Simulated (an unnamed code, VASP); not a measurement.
# Cross-check of Si62As (As-vacancy pair (E centre) in Si) between VASP and the unnamed code, part 2 of 2

Wanted: the spread between two codes on one cell, functional and k mesh. The cell is taken from a series of runs on this material, whose earlier steps may have relaxed, scaled, displaced or heated it; both programs get it as it stands.

VASP 6.6.1 and the unnamed code.

So far. Step 2 (VASP: single point, r2SCAN): The run ends at a pressure of -0.21 GPa, with forces up to 0.36 eV/Å.

**3. The unnamed code: single point, r2SCAN**

Level of this step: the unnamed code beside VASP: Kohn-Sham DFT, plane waves, r2SCAN (unnamed code).

The unnamed code runs on its default PAW (the set named soft_2) files.

The same cell, functional, mesh and smearing now go to the unnamed code.

input.yaml

```yaml
crystal:
  lattice:
    - [10.88847935, 0.0, 0.0]
    - [0.0, 10.88847935, 0.0]
    - [0.0, 0.0, 10.88847935]
  atoms:
    - { symbol: Si, position: [0.000941606, -0.002969857, 0.250372934] }
    - { symbol: Si, position: [0.001032573, 0.248096344, -0.000605174] }
    - { symbol: Si, position: [0.248617554, -0.001280742, 0.000986597] }
    - { symbol: As, position: [0.262636109, 0.264314872, 0.26673378] }
    - { symbol: Si, position: [0.124686748, 0.126247974, 0.372922453] }
    - { symbol: Si, position: [0.124775886, 0.370557247, 0.128669299] }
    - { symbol: Si, position: [0.36974374, 0.124633559, 0.126998428] }
    - { symbol: Si, position: [-0.001033698, -5.375e-05, 0.750501108] }
    - { symbol: Si, position: [0.001499628, 0.250824742, 0.501923125] }
    - { symbol: Si, position: [0.250975052, 0.003070233, 0.498888791] }
    - { symbol: Si, position: [0.249580862, 0.252978664, 0.746380538] }
    - { symbol: Si, position: [0.1268299, 0.124926444, 0.872852968] }
    - { symbol: Si, position: [0.124294368, 0.381439011, 0.62492929] }
    - { symbol: Si, position: [0.376762698, 0.141130398, 0.610120098] }
    - { symbol: Si, position: [0.375102132, 0.374123531, 0.876124113] }
    - { symbol: Si, position: [0.001472397, 0.499584995, 0.253154652] }
    - { symbol: Si, position: [-0.001104418, 0.748101276, 0.002289179] }
    - { symbol: Si, position: [0.250946058, 0.496558054, 0.00542017] }
    - { symbol: Si, position: [0.249405065, 0.744173375, 0.255247408] }
    - { symbol: Si, position: [0.123910669, 0.622997393, 0.383765005] }
    - { symbol: Si, position: [0.126768689, 0.87060012, 0.127120656] }
    - { symbol: Si, position: [0.376620264, 0.607782979, 0.143594642] }
    - { symbol: Si, position: [0.375079185, 0.873735782, 0.376478949] }
    - { symbol: Si, position: [-0.001446898, 0.49954574, 0.754650838] }
    - { symbol: Si, position: [-0.001636321, 0.752491464, 0.50198458] }
    - { symbol: Si, position: [0.255275948, 0.487708944, 0.489384392] }
    - { symbol: Si, position: [0.250000881, 0.748456982, 0.750874838] }
    - { symbol: Si, position: [0.125933492, 0.623747935, 0.879167022] }
    - { symbol: Si, position: [0.125983743, 0.876811096, 0.626151517] }
    - { symbol: Si, position: [0.366288502, 0.619470316, 0.621786788] }
    - { symbol: Si, position: [0.373252248, 0.874206528, 0.876553146] }
    - { symbol: Si, position: [0.498168467, 0.000525101, 0.250721637] }
    - { symbol: Si, position: [0.498164382, 0.248354797, 0.002938138] }
    - { symbol: Si, position: [0.747643176, -0.002136172, 0.000264445] }
    - { symbol: Si, position: [0.755754905, 0.245767164, 0.248158329] }
    - { symbol: Si, position: [0.624498612, 0.128908989, 0.373190879] }
    - { symbol: Si, position: [0.624176005, 0.370759637, 0.131663735] }
    - { symbol: Si, position: [0.878081221, 0.12060698, 0.122871538] }
    - { symbol: Si, position: [0.875534527, 0.374376068, 0.37672874] }
    - { symbol: Si, position: [0.496672526, 0.005447117, 0.745254025] }
    - { symbol: Si, position: [0.50169692, 0.277187475, 0.473187136] }
    - { symbol: Si, position: [0.746034021, 0.001279767, 0.501354062] }
    - { symbol: Si, position: [0.747646077, 0.249979518, 0.749935392] }
    - { symbol: Si, position: [0.622711772, 0.124765913, 0.875316514] }
    - { symbol: Si, position: [0.62412566, 0.376849382, 0.622949305] }
    - { symbol: Si, position: [0.873992717, 0.125279416, 0.625128941] }
    - { symbol: Si, position: [0.872147553, 0.374387212, 0.878420126] }
    - { symbol: Si, position: [0.501103547, 0.470776938, 0.280088447] }
    - { symbol: Si, position: [0.49658879, 0.742852029, 0.007827426] }
    - { symbol: Si, position: [0.74585323, 0.49890462, 0.003766962] }
    - { symbol: Si, position: [0.747529832, 0.747442701, 0.252378885] }
    - { symbol: Si, position: [0.623977079, 0.620519074, 0.379356944] }
    - { symbol: Si, position: [0.622680878, 0.872873397, 0.127128432] }
    - { symbol: Si, position: [0.873903756, 0.622715033, 0.127630746] }
    - { symbol: Si, position: [0.872083727, 0.87602815, 0.376749645] }
    - { symbol: Si, position: [0.496699426, 0.50035116, 0.748444675] }
    - { symbol: Si, position: [0.496734306, 0.746197577, 0.502830129] }
    - { symbol: Si, position: [0.754014818, 0.501861413, 0.504252707] }
    - { symbol: Si, position: [0.746350047, 0.750324405, 0.752823201] }
    - { symbol: Si, position: [0.621226007, 0.623174724, 0.877331659] }
    - { symbol: Si, position: [0.621353078, 0.874938731, 0.625657981] }
    - { symbol: Si, position: [0.876102543, 0.627738899, 0.630122373] }
    - { symbol: Si, position: [0.874318429, 0.874031941, 0.87638916] }
  host:
    repeats: [2, 2, 2]
    atoms:
      - { symbol: Si, position: [0.0, 0.0, 0.5] }
      - { symbol: Si, position: [0.0, 0.5, 0.0] }
      # ... 6 more atoms of the perfect host
total_charge: -1
basis:
  ecutwfc: 500
  xc_grid: 2
hamiltonian:
  xc: r2scan
kpoints:
  mp_grid: { grid: [2, 2, 2], shift: [0.5, 0.5, 0.5] }
scf:
  occupations: { method: fermi_dirac, width: 0.01 }
  max_iter: 120
output:
  forces: true
  charged_corrections:
    epsilon: 13.32
    static_epsilon: 13.32
    defect_position: [0.3125, 0.3125, 0.3125]
  eigenvalues: true
checkpoint:
  read: "../relax1.run"
  write: "../point1.run"
  compress: false
  write_wavefunctions: true
  write_every: 100000
```

Launch:

```console
dft run input.yaml --threads 4 --pin off --max-ram 7536MiB --backend cpu --events-out ev --progress --plain --runs-dir out
```

Numbers of over 12 decimals in the logs are rounded to 6 here.

Log:

```text
Engine: dft, aarch64-unknown-linux-gnu
Pseudopotentials: kind: paw
Pseudopotential: Si, paw, valence charge 4, recommended cutoff 500 eV (meta_gga), Si.paw
Pseudopotential: As, paw, valence charge 15, recommended cutoff 500 eV (meta_gga), As.paw
Functional definition: r2SCAN
  parameter k0 = 0.174
  parameter k1 = 0.065
  parameter a1 = 4.9479
  exchange = r2scan_x(k0 = k0, k1 = k1, a1 = a1)
  correlation = r2scan_c
Crystal: 63 atoms, lattice volume = 1290.927 Å³
Basis set: ecut = 500 eV, 32795 PW (Γ), exchange–correlation on 160×160×160 points (8 copies of the dense FFT grid, shifted against one another)
Bands: 195, of which v1, the nominal top of the filled ones, is band 132 counted from 1 (131 counted from 0)
Symmetry: 1 space group operations
Space group: P1 (ITA 1), of the structure as read, at distance tolerance 1.1e-4 Å
k-points: 4 of 8 (time reversal used)
Non-local potential: Si, projectors of the file, l = 0: 2, l = 1: 2, l = 2: 2
Non-local potential: As, projectors of the file, l = 0: 2, l = 1: 2, l = 2: 3, l = 3: 1
PAW form: soft (Blöchl's): semilocal exchange-correlation on the pseudo side does not see the compensation charge
PAW frozen core: Si, regenerated for the run's functional (the file was generated under x = pbe(κ = 0.804, μ = 0.219515), c = pbe(β = 0.066725))
PAW frozen core: As, regenerated for the run's functional (the file was generated under x = pbe(κ = 0.804, μ = 0.219515), c = pbe(β = 0.066725))
PAW one-centre angular grid: Si, 302 points (default); XC on 160 Gauss nodes
PAW one-centre angular grid: As, 590 points (default); XC on 160 Gauss nodes
Initial density: read from a saved state, or passed on in memory by an earlier SCF of this step, an earlier step, the calling program or the single point that the run made first
Stability of the state it starts from, as read at its close in the unpolarized treatment: not read negative (Ritz values of 1 − χ₀K, real part plus size of imaginary part, from 0.97 to 1.4, by its mixing steps under no symmetry)
Initial wavefunctions: pseudopotential atomic-orbital guess — the wavefunctions supplied were not used: k-point sampling differs
Functional: x = r2scan, c = r2scan; τ floored in thin density (d = 2e-4 eV/Å³)
iter 1 solved again at ethr=1.00e-4 eV; its pass at ethr=3.10e-3 eV (dr2=2.65e-1 eV) is discarded
SCF iter   1: F=—  HF=-44477.193404 eV  |F-HF|=—  |Δ(HF+E_count)|=         —  Δρ=3.03e-3  dr2=2.66e-1  dr2_τ=7.04e-4  ethr=1.00e-4  ⟨swp⟩=6.5  Hψ=5107  notcnv=0  defer=1
preconditioner: auto → Resta (q_TF=auto, 2.094 Å⁻¹)  ε∞=5.0  [insulator: Δε(μ)=0.121 eV  Ē_g=8.253 eV  σ=0.010 eV  W_gap=1.00  n_scr=202 (ndim 8)  ℏωp=16.5 eV  f_vac=0.000  D(μ)=0.28/eV (n_scr^D=0)  ε∞_Penn≈5.0]
SCF iter   2: F=—  HF=-44477.173422 eV  |F-HF|=—  |Δ(HF+E_count)|=   2.00e-2  Δρ=1.48e-3  dr2=2.96e-2  dr2_τ=3.05e-4  ethr=1.00e-4  ⟨swp⟩=3.2  Hψ=1161  notcnv=0  defer=33
SCF iter   3: F=—  HF=-44477.175452 eV  |F-HF|=—  |Δ(HF+E_count)|=   2.03e-3  Δρ=8.49e-4  dr2=8.73e-3  dr2_τ=2.64e-5  ethr=1.12e-5  ⟨swp⟩=2.8  Hψ=985  notcnv=0  defer=59
SCF iter   4: F=—  HF=-44477.177304 eV  |F-HF|=—  |Δ(HF+E_count)|=   1.85e-3  Δρ=9.05e-5  dr2=1.66e-4  dr2_τ=2.09e-6  ethr=3.31e-6  ⟨swp⟩=2.8  Hψ=1354  notcnv=0  defer=59
SCF iter   5: F=—  HF=-44477.177359 eV  |F-HF|=—  |Δ(HF+E_count)|=   5.48e-5  Δρ=2.75e-5  dr2=1.55e-5  dr2_τ=1.36e-7  ethr=6.27e-8  ⟨swp⟩=2.0  Hψ=1249  notcnv=0  defer=59
SCF iter   6: F=—  HF=-44477.177319 eV  |F-HF|=—  |Δ(HF+E_count)|=   3.96e-5  Δρ=7.76e-6  dr2=1.74e-6  dr2_τ=1.79e-8  ethr=5.88e-9  ⟨swp⟩=2.0  Hψ=1249  notcnv=0  defer=59
SCF iter   7: F=—  HF=-44477.177319 eV  |F-HF|=—  |Δ(HF+E_count)|=   4.83e-8  Δρ=2.84e-6  dr2=2.32e-7  dr2_τ=2.69e-9  ethr=6.59e-10  ⟨swp⟩=2.0  Hψ=1249  notcnv=0  defer=59
SCF iter   8: F=-44477.177319 eV  HF=-44477.177319 eV  |F-HF|=6.68e-9  |Δ(HF+E_count)|=   4.23e-8  Δρ=8.83e-7  dr2=1.31e-8  dr2_τ=1.37e-10  ethr=3.79e-11  ⟨swp⟩=11.8  Hψ=3822  notcnv=0
SCF 1 converged in 8 iterations: F = -44477.177319 eV  dr2 = 1.31e-8
  greatest PAW one-centre occupation: 0.999 electrons in one spin orbital (limit 2), on the As atom at site 3 (counted from 0), in its partial waves of l = 2
SCF converged after 8 iterations
Free energy (F): -44477.177319 eV
Harris-Foulkes:  -44477.177319 eV  (|F-HF|=6.68e-9)
Internal energy: -44477.177305 eV  (E = F + TS)
E sigma→0 (E₀):  -44477.177312 eV
Entropy (-TS):   -0.000014 eV (-0.000 meV/atom)
Fermi energy:    6.487275 eV
--- Per-component energies (eV) ---
  E_band       = -106.394655
  E_kinetic    = 2602.774401
  E_local      = -4489.963778  (includes V_loc(G=0)·N_el)
  E_nonlocal   = 878.306677
  E_hartree    = 1939.820792
  E_xc         = -3268.955993
  E_vxc        = -3170.961331  (∫ρ·V_xc dr)
  E_paw        = -34054.596143  (= ΣΔE_a)
  E_vpaw       = 68.212760  (= ΣTr[D̂ρ^β])
[...]
atom  45  Si    -0.01511797    -0.00346098    -0.06272148
  atom  46  Si    -0.02684181    -0.02125643    -0.00519842
  atom  47  Si    -0.02813185    -0.00557571    -0.05670948
  atom  48  Si    -0.17631542     0.15451710     0.01207992
  atom  49  Si    -0.14402894     0.00839490     0.03336773
  atom  50  Si     0.02541156    -0.04901704     0.03144725
  atom  51  Si     0.03103857     0.04338056     0.05116997
  atom  52  Si    -0.01551804    -0.06102063    -0.00790885
  atom  53  Si    -0.00689937    -0.03341953    -0.06299495
  atom  54  Si    -0.02767197    -0.00464860    -0.02246573
  atom  55  Si    -0.02932447    -0.05573117    -0.01839249
  atom  56  Si     0.05425536     0.01197749     0.05256504
  atom  57  Si     0.05380920     0.05143137     0.00972111
  atom  58  Si     0.03078278     0.04671815     0.04609432
  atom  59  Si     0.01729924     0.02272985     0.02031425
  atom  60  Si    -0.00477189     0.01573707    -0.02152561
  atom  61  Si    -0.00645556    -0.02113201     0.01524357
  atom  62  Si     0.00494818    -0.03832109    -0.03784263
  atom  63  Si    -0.02087992    -0.02802285    -0.02656262
  max |Σ_I F_I| component: 2.32e-3 eV/Å
--- Charged-cell corrections in eV (Makov–Payne, q = -1.000 e, ε = 13.320) ---
  F (periodic)     = -44477.177319  (uncorrected; the corrections below are reported, never added to it)
  E_corr1          = +0.140849  (monopole, q²α_M/2εL)
  F Makov-Payne    = -44477.036470  (F + E_corr1; no measured alignment; for a localised charge, not one spread in a band: unchecked)
  no potential alignment in this run, which stands beside a crystal: run the host's input off dft write-host-input, and read the two finished runs by dft place-levels (neither reads a slab, a wire or a sheet, whose cell leaves a vacuum)
--- Band table (eV) ---
  k-point 0: bands = [... 128 lower, 5.2563, 5.5319, 5.5477, 6.3985, 6.8501, 7.0841, 7.1630, 7.1727, ... 59 higher]
  k-point 1: bands = [... 128 lower, 5.3823, 5.5453, 5.7363, 6.2656, 6.5790, 7.0819, 7.1230, 7.2117, ... 59 higher]
  k-point 2: bands = [... 128 lower, 5.3828, 5.5446, 5.7361, 6.2585, 6.5899, 7.0814, 7.1229, 7.2108, ... 59 higher]
  k-point 3: bands = [... 128 lower, 5.4199, 5.5788, 5.8515, 5.9469, 6.8524, 7.0411, 7.1608, 7.1886, ... 59 higher]
```

Wall time 89 s (4 threads of Arm Neoverse V2, shared host); peak memory 5.7 GiB.

**4. Comparison**

Known differences besides the potentials themselves: VASP keeps PBE cores, the unnamed code makes them for the functional; the cutoff is 500 eV in the unnamed code and 440 eV in VASP (PREC = Accurate, projectors in real space). Total energies have different zeros and are not compared.

Compared:

```
              quantity  unnamed  VASP  difference
gap on the k mesh (eV)   0.181  0.180       0.000
```

Forces on 10 of the 63 atoms, those with the largest forces and the largest differences (eV/Å; atoms numbered as in POSCAR):

```
atom         unnamed x, y, z            VASP x, y, z
 Si4  -0.031, -0.049, -0.019  -0.044, -0.064, -0.005
 Si5  -0.034, -0.014, -0.049  -0.048, -0.001, -0.065
 Si6    -0.017, 0.067, 0.070    -0.003, 0.052, 0.056
Si12   0.077, -0.146, -0.101   0.076, -0.151, -0.099
Si19   0.081, -0.103, -0.161   0.080, -0.100, -0.165
Si25     0.098, 0.136, 0.158     0.084, 0.150, 0.171
Si30   0.219, -0.032, -0.029   0.213, -0.032, -0.030
Si40    -0.189, 0.020, 0.160    -0.175, 0.006, 0.172
Si47    -0.176, 0.155, 0.012    -0.162, 0.165, 0.000
As63  -0.060, -0.259, -0.256  -0.056, -0.252, -0.255
```

The forces differ by 4.9 meV/Å r.m.s., which is 7.9 % of the r.m.s. force of 0.062 eV/Å (both taken over all components). A gap on the mesh is an upper bound, since the band edges may lie between its points. The cell carries a charge of -1 e against a uniform background, so its pressure also hangs on how the neutralising background is counted, and in a defect's cell a gap may be the spacing between its levels.

**5. Outcome**

```json
{
 "r.m.s. force difference (single point, r2SCAN)": "4.9 meV/Å"
}
```

In words: The r.m.s. force difference is 4.9 meV/Å (single point, r2SCAN), within the 12 meV/Å picked in this series as the mark of a large difference. The data sets hold unlike numbers of valence electrons (264 in the unnamed code and 254 in VASP), so part of the differences may come from the potentials. How closely two codes agree says nothing of how well the functional describes the real material.

[Lines on the potential files, build, host, timing and source positions are cut from VASP's logs without a mark.]

[Logs are printed without paths, hosts, clocks, repeated set-up lines and the standing remarks that a program may print on its own settings, such as how far it seeks lower states.]

[Hosts, paths, dates, database ids (printed as entryN), source tags and the programs' standing remarks are cut or masked in the printed files.]

[VASP runs that did not converge can be left out without a line of their own.]
